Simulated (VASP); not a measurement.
Ba2LuNbO6, 10 atoms in the cell. The structure is cubic, space group Fm-3m (No. 225). Conventional cell: a = 8.402 Å, b = 8.402 Å, c = 8.402 Å, α = 90.00°, β = 90.00°, γ = 90.00°. Lu (site symmetry m-3m) is surrounded by 6 O at 2.18 Å. Around Ba (site symmetry -43m) lie 12 O at 2.97 Å. Around Nb (site symmetry m-3m) lie 6 O at 2.02 Å. O (site symmetry 4mm) is surrounded by 1 Nb at 2.02 Å and 1 Lu at 2.18 Å. The cell comes from a database or a generator and needn't be the stable form of this composition.

```yaml
Program: VASP 6.6.1
Task: electron localisation function
Functional: RPBE
Potentials_or_basis: VASP PAW PBE potentials, release 64 (Lu, Ba_sv, Nb_sv, O)
Cutoff: 520 eV
k_mesh: 6 × 6 × 6
Occupations: gaussian, width 0.1 eV
Spin: no spin polarisation
Further_INCAR_settings: ALGO = Normal; EDIFF = 1e-06
```

Potentials or basis: VASP PAW PBE potentials, release 64 (Lu, Ba_sv, Nb_sv, O).

The run is started by

```sh
$ cat potpaw_PBE.64/Lu/POTCAR potpaw_PBE.64/Ba_sv/POTCAR potpaw_PBE.64/Nb_sv/POTCAR potpaw_PBE.64/O/POTCAR > POTCAR
$ mpirun -np 1 vasp_std > vasp.out
```

Hardware: 1 thread of Intel(R) Xeon(R) 6975P-C (Granite Rapids) (shared host).

Task: How long does it take, and how much memory?

Result: Wall time 3 min on 1 thread of Intel(R) Xeon(R) 6975P-C (Granite Rapids), on a shared host, peak memory 0.42 GiB. Counts: scf iterations 16, k points 16.
